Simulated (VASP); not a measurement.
# SnClF (P4/nmm) in VASP: further runs

Runs on SnClF. Level: PBEsol. Tasks: single point.

Program: VASP 6.6.1. These are calculated values, not measurements. Logs are shortened: lines on timing, memory, paths and dates and some standing lists are left out, and cuts for length are marked.

## 1. The cell of the first run

The structure is tetragonal, space group P4/nmm (No. 129). Conventional cell: a = 3.971 Å, b = 3.971 Å, c = 6.952 Å, α = 90.00°, β = 90.00°, γ = 90.00°. Within 3.2 Å of Sn (site symmetry 4mm) lie 4 F at 2.44 Å and 5 Cl at 2.98 to 3.11 Å. Cl (site symmetry 4mm) has 6 Sn at 2.98 to 3.84 Å and 4 F at 3.13 Å and 8 Cl at 3.51 to 3.97 Å within 4.0 Å. F (site symmetry -4m2) has 4 Sn at 2.44 Å and 4 F at 2.81 Å and 4 Cl at 3.13 Å within 3.2 Å.

## 2. Single point, PBEsol (strain -0.0400 x Voigt [0, 0, 1, 0, 0, 0])

File INCAR:

```
PREC     = Accurate       # precision mode
ENCUT    = 520            # plane-wave cutoff, eV
EDIFF    = 1E-6           # SCF threshold, eV
ISMEAR   = 0              # smearing method
SIGMA    = 0.05           # smearing width, eV
LREAL    = False          # projectors in reciprocal space
LASPH    = True           # aspherical terms in the spheres
NELM     = 60             # most SCF steps
ALGO     = Normal         # electronic algorithm
ISIF     = 2              # what is computed and relaxed
LWAVE    = False          # write WAVECAR
LCHARG   = False          # write CHGCAR
GGA      = PS             # functional
NBANDS   = 37             # bands
```

File KPOINTS:

```
Automatic mesh
0
Gamma
  8 8 4
```

File POSCAR:

```
SnClF
1.0
    3.9712586655      0.0000000000      0.0000000000
    0.0000000000      3.9712586655      0.0000000000
    0.0000000000      0.0000000000      6.9523217144
Sn Cl F
2 2 2
Direct
    0.0000000000      0.5000000000      0.7959391445
    0.5000000000      0.0000000000      0.2040608555
    0.5000000000      0.0000000000      0.6512405411
    0.0000000000      0.5000000000      0.3487594589
    0.5000000000      0.5000000000      0.0000000000
    0.0000000000      0.0000000000      0.0000000000
```

Potentials or basis: VASP PAW PBE potentials, release 64 (Sn_d, Cl, F).

Started as:

```
> cat potpaw_PBE.64/Sn_d/POTCAR potpaw_PBE.64/Cl/POTCAR potpaw_PBE.64/F/POTCAR > POTCAR
> mpirun -np 1 vasp_std > vasp.out
```

OUTCAR:

```text
PREC = Accurate
   ENCUT = 520
   EDIFF = 1E-6
   ISMEAR = 0
   LREAL = False
   LASPH = True
   NELM = 60
   ISIF = 2
   GGA = PS

 ion  position               nearest neighbor table
   1  0.000  0.500  0.796-   5 2.44   6 2.44   6 2.44   5 2.44   3 2.98   3 2.98   3 2.98   3 2.98
                             4 3.11
   2  0.500  0.000  0.204-   5 2.44   6 2.44   5 2.44   6 2.44   4 2.98   4 2.98   4 2.98   4 2.98
                             3 3.11
   3  0.500  0.000  0.651-   1 2.98   1 2.98   1 2.98   1 2.98   2 3.11
   4  0.000  0.500  0.349-   2 2.98   2 2.98   2 2.98   2 2.98   1 3.11
   5  0.500  0.500  0.000-   1 2.44   2 2.44   2 2.44   1 2.44
   6  0.000  0.000  0.000-   1 2.44   2 2.44   1 2.44   2 2.44

  LATTYP: Found a simple tetragonal cell.
 ALAT       =     3.9712586655
 C/A-ratio  =     1.7506595012

  Lattice vectors:

 A1 = (   3.9712586655,   0.0000000000,   0.0000000000)
 A2 = (   0.0000000000,   3.9712586655,   0.0000000000)
 A3 = (   0.0000000000,   0.0000000000,   6.9523217144)

Analysis of symmetry for initial positions (statically):
=====================================================================
 Subroutine PRICEL returns:
 Original cell was already a primitive cell.

 Routine SETGRP: Setting up the symmetry group for a
 simple tetragonal supercell.

 Subroutine GETGRP returns: Found 16 space group operations
 (whereof  8 operations were pure point group operations)
 out of a pool of 16 trial point group operations.

The static configuration has the point symmetry D_2d.
 The point group associated with its full space group is D_4h.

Analysis of symmetry for dynamics (positions and initial velocities):
=====================================================================
 Subroutine PRICEL returns:
 Original cell was already a primitive cell.

 Routine SETGRP: Setting up the symmetry group for a
 simple tetragonal supercell.

 Subroutine GETGRP returns: Found 16 space group operations
 (whereof  8 operations were pure point group operations)
 out of a pool of 16 trial point group operations.

The dynamic configuration has the point symmetry D_2d.
 The point group associated with its full space group is D_4h.

 Subroutine INISYM returns: Found 16 space group operations
 (whereof  8 operations are pure point group operations),
 and found     1 'primitive' translations

----------------------------------------------------------------------------------------

                                     Primitive cell

  volume of cell :     109.6443

  direct lattice vectors                    reciprocal lattice vectors
     3.971258666  0.000000000  0.000000000     0.251809334  0.000000000  0.000000000
     0.000000000  3.971258666  0.000000000     0.000000000  0.251809334  0.000000000
     0.000000000  0.000000000  6.952321714     0.000000000  0.000000000  0.143836842

  length of vectors
     3.971258666  3.971258666  6.952321714     0.251809334  0.251809334  0.143836842

  position of ions in fractional coordinates (direct lattice)
     0.000000000  0.500000000  0.795939144
     0.500000000  0.000000000  0.204060856
     0.500000000  0.000000000  0.651240541
     0.000000000  0.500000000  0.348759459
     0.500000000  0.500000000  0.000000000
     0.000000000  0.000000000  0.000000000

  ion indices of the primitive-cell ions
   primitive index   ion index
                 1           1
                 2           2
                 3           3
                 4           4
                 5           5
                 6           6

----------------------------------------------------------------------------------------

 KPOINTS: Automatic mesh

Automatic generation of k-mesh.
 Grid dimensions read from file:
 generate k-points for:    8    8    4

 Generating k-lattice:

  Cartesian coordinates                     Fractional coordinates (reciprocal lattice)
     0.031476167  0.000000000  0.000000000     0.125000000  0.000000000  0.000000000
     0.000000000  0.031476167  0.000000000     0.000000000  0.125000000  0.000000000
     0.000000000  0.000000000  0.035959211     0.000000000  0.000000000  0.250000000

  Length of vectors
     0.031476167  0.031476167  0.035959211

  Shift w.r.t. Gamma in fractional coordinates (k-lattice)
     0.000000000  0.000000000  0.000000000

 Subroutine IBZKPT returns following result:
 ===========================================

 Found     45 irreducible k-points:

 Following reciprocal coordinates:
            Coordinates               Weight
  0.000000  0.000000  0.000000      1.000000
  0.125000  0.000000  0.000000      4.000000
  0.250000  0.000000  0.000000      4.000000
  0.375000  0.000000  0.000000      4.000000
  0.500000  0.000000  0.000000      2.000000
  0.125000  0.125000  0.000000      4.000000
[... 16 lines left out ...]
  0.375000  0.125000  0.250000     16.000000
  0.500000  0.125000  0.250000      8.000000
 [... further k-points ...]
   k-points           NKPTS =     45   k-points in BZ     NKDIM =     45   number of bands    NBANDS=     37
   number of dos      NEDOS =    301   number of ions     NIONS =      6
   total plane-waves  NPLWV =  48600
   dimension x,y,z NGX =    30 NGY =   30 NGZ =   54
   dimension x,y,z NGXF=    60 NGYF=   60 NGZF=  108
   ions per type =               2   2   2
   NGX,Y,Z   is equivalent  to a cutoff of  12.56, 12.56, 12.91 a.u.
   NGXF,Y,Z  is equivalent  to a cutoff of  25.12, 25.12, 25.83 a.u.
 SYSTEM =  unknown system
   PREC   = accura    normal or accurate (medium, high low for compatibility)
   ISTART =      0    job   : 0-new  1-cont  2-samecut
   ICHARG =      2    charge: 1-file 2-atom 10-const
   ISPIN  =      1    spin polarized calculation?
   LNONCOLLINEAR =      F non collinear calculations
   LSORBIT =      F    spin-orbit coupling
   LASPH  =      T    aspherical Exc in radial PAW
   ENCUT  =  520.0 eV  38.22 Ry    6.18 a.u.   7.38  7.38 12.93*2*pi/ulx,y,z
   NELM   =     60;   NELMIN=  2; NELMDL= -5     # of ELM steps
   EDIFF  = 0.1E-05   stopping-criterion for ELM
   LREAL  =      F    real-space projection
   EDIFFG = 0.1E-04   stopping-criterion for IOM
   NSW    =      0    number of steps for IOM
   IBRION =     -1    ionic relax: 0-MD 1-quasi-New 2-CG
   NFREE  =      0    steps in history (QN), initial steepest desc. (CG)
   ISIF   =      2    stress and relaxation
   ISYM   =      2    0-nonsym 1-usesym 2-fastsym
   POTIM  = 0.5000    time-step for ionic-motion
   TEBEG  =    0.0;   TEEND  =   0.0 temperature during run
   PSTRESS=    0.0 pullay stress
   NELECT =      56.0000    total number of electrons
   NUPDOWN=      -1.0000    fix difference up-down
   EMIN   =  10.00;   EMAX   =-10.00  energy-range for DOS
   EFERMI =   0.00;   METHOD = LEGACY
   ISMEAR =     0;   SIGMA  =   0.05  broadening in eV -4-tet -1-fermi 0-gaus
   EFERMI_NEDOS =   21; number of points for ismear=-14 and -15
   IALGO  =     38    algorithm
   IMIX   =      4    mixing-type and parameters
     AMIX     =   0.40;   BMIX     =  1.00
     AMIX_MAG =   1.60;   BMIX_MAG =  1.00
  volume/ion in A,a.u.               =      18.27       123.32
  Fermi-wavevector in a.u.,A,eV,Ry     =   1.308606  2.472906 23.299277  1.712449
  Thomas-Fermi vector in A             =   2.439261
   LORBIT       =      0    0 simple, 1 ext, 2 COOP (PROOUT), +10 PAW based schemes
   GGA     = PS    functional components
   LHFCALC =     F    Hartree Fock is set to
   AEXX    =    0.0000 exact exchange contribution
   IVDW    =     0    specifies the selected vdW correction
   LEPSILON=     F    determine dielectric tensor
   LRPA    =     F    only Hartree local field effects (RPA)
 non-spin polarized calculation
 Gauss-broadening in eV      SIGMA  =   0.05
  energy-cutoff  :      520.00
  volume of cell :      109.64
 maximum number of plane-waves:      2990
 NGX is ok and might be reduce to    30
   NGX = 15   NGY = 15   NGZ = 25

 number of electron      55.9999977 magnetization

 Free energy of the ion-electron system (eV)
  ---------------------------------------------------
  ext. energy  EPLUGINS =         0.00000000
  ---------------------------------------------------
  free energy    TOTEN  =       -26.10866820 eV

  energy without entropy =      -26.10866820  energy(sigma->0) =      -26.10866820

 E-fermi :   4.8902     XC(G=0): -10.3154

 val. band max:        4.6363684614   @ k =   0.3750   0.0000   0.5000
 cond. band min:       6.8702321487   @ k =   0.0000   0.0000   0.5000
 fundamental gap:      2.2338636874
 Fermi energy:         4.8901636887

 k-point     1 :       0.0000    0.0000    0.0000
  band No.  band energies     occupation
      1     -18.4871      2.00000
      2     -18.0013      2.00000
      3     -15.7385      2.00000
      4     -15.7358      2.00000
      5     -15.7307      2.00000
      6     -15.7307      2.00000
[... 29 lines left out ...]
     36      13.1602      0.00000
     37      14.1485      0.00000

 k-point     2 :       0.1250    0.0000    0.0000
  band No.  band energies     occupation
      1     -18.4693      2.00000
      2     -18.0208      2.00000
      3     -15.7352      2.00000
      4     -15.7348      2.00000
      5     -15.7298      2.00000
      6     -15.7297      2.00000
[... 29 lines left out ...]
     36      13.5560      0.00000
     37      14.0745      0.00000

 k-point     3 :       0.2500    0.0000    0.0000
  band No.  band energies     occupation
      1     -18.4175      2.00000
      2     -18.0759      2.00000
      3     -15.7348      2.00000
      4     -15.7303      2.00000
      5     -15.7275      2.00000
      6     -15.7221      2.00000
[... 29 lines left out ...]
     36      13.8940      0.00000
     37      14.3932      0.00000
[... 761 lines left out ...]
 k-point    23 :       0.3750    0.1250    0.2500
  band No.  band energies     occupation
      1     -18.3340      2.00000
      2     -18.1642      2.00000
      3     -15.7313      2.00000
      4     -15.7266      2.00000
      5     -15.7238      2.00000
      6     -15.7183      2.00000
[... 29 lines left out ...]
     36      14.3498      0.00000
     37      14.8663      0.00000

 k-point    24 :       0.5000    0.1250    0.2500
  band No.  band energies     occupation
      1     -18.2498      2.00000
      2     -18.2498      2.00000
      3     -15.7288      2.00000
      4     -15.7288      2.00000
      5     -15.7217      2.00000
      6     -15.7217      2.00000
[... 29 lines left out ...]
     36      13.8000      0.00000
     37      15.0537      0.00000

 [... further k-points ...]

------------------------ aborting loop because EDIFF is reached ----------------------------------------

  FORCE on cell =-STRESS in cart. coord.  units (eV):
  Direction    XX          YY          ZZ          XY          YZ          ZX
  --------------------------------------------------------------------------------------
  -------------------------------------------------------------------------------------
  Total        1.5532173      1.5532173      2.4109821      0.0000000     -0.0000000      0.0000000
  in kB       22.6963803     22.6963803     35.2304639      0.0000000     -0.0000000      0.0000000
  external PRESSURE =      26.8744082 kB  Pullay stress =       0.0000000 kB

 VOLUME and BASIS-vectors are now :
 -----------------------------------------------------------------------------
  energy-cutoff  :      520.00
  volume of cell :      109.64
      direct lattice vectors                 reciprocal lattice vectors
     3.971258666  0.000000000  0.000000000     0.251809334  0.000000000  0.000000000
     0.000000000  3.971258666  0.000000000     0.000000000  0.251809334  0.000000000
     0.000000000  0.000000000  6.952321714     0.000000000  0.000000000  0.143836842

 POSITION                                       TOTAL-FORCE (eV/Angst)
 -----------------------------------------------------------------------------------
      0.00000      1.98563      5.53362        -0.000000      0.000000     -0.310353
      1.98563      0.00000      1.41870         0.000000     -0.000000      0.310353
      1.98563      0.00000      4.52763        -0.000000     -0.000000     -0.041231
      0.00000      1.98563      2.42469        -0.000000      0.000000      0.041231
      1.98563      1.98563      0.00000         0.000000      0.000000      0.000000
      0.00000      0.00000      0.00000        -0.000000     -0.000000      0.000000
 -----------------------------------------------------------------------------------
    total drift:                                0.000000      0.000000      0.000000

  FREE ENERGIE OF THE ION-ELECTRON SYSTEM (eV)
  ---------------------------------------------------
  free  energy   TOTEN  =       -26.1086682003 eV

  energy  without entropy=      -26.1086682003  energy(sigma->0) =      -26.10866820
```

It took 91 s on 1 thread of AMD EPYC 9R45 (Zen 5), shared host; peak memory 0.27 GiB.

Results:

| Item | Value |
| --- | --- |
| Free energy | -26.1087 eV |
| Pressure | 2.7 GPa |
| Largest force | 0.310 eV/Å |
| Band gap on the k mesh | 2.23 eV (least direct gap 2.62 eV) |

Forces on the atoms (eV/Å):
```
Sn   0.000  0.000 -0.310
Sn   0.000  0.000  0.310
Cl   0.000  0.000 -0.041
Cl   0.000  0.000  0.041
F    0.000  0.000  0.000
F    0.000  0.000  0.000
```

Stress tensor (GPa, compression positive):
```
2.27 0.00 0.00
0.00 2.27 0.00
0.00 0.00 3.52
```

Levels at points of the mesh, in eV from the valence-band top:
```tsv
k point	band 25	band 26	band 27	band 28	band 29	band 30	band 31	band 32
(0.00, 0.00, 0.00)	-2.54	-2.02	-2.02	-0.70	3.49	4.52	5.64	5.64
(0.50, 0.00, 0.00)	-1.94	-1.94	-0.03	-0.03	3.55	3.55	4.60	4.60
(0.50, 0.50, 0.00)	-2.19	-2.19	-0.94	-0.94	4.27	4.27	5.46	5.46
(0.00, 0.00, 0.50)	-1.78	-1.78	-1.35	-0.39	2.23	4.05	6.04	6.04
(0.50, 0.00, 0.50)	-1.72	-1.72	-0.06	-0.06	3.33	3.33	4.67	4.67
(0.50, 0.50, 0.50)	-2.88	-2.88	-1.68	-1.68	4.40	4.40	5.18	5.18
```

Caveat: the cell differs from its parent crystal (strain -0.0400 x Voigt [0, 0, 1, 0, 0, 0]); the PAW data sets were made with another functional, which shifts forces and pressure a little; spin-orbit coupling is left out, which moves the levels of the heavy elements.

(Continued in part 2 of 2.)
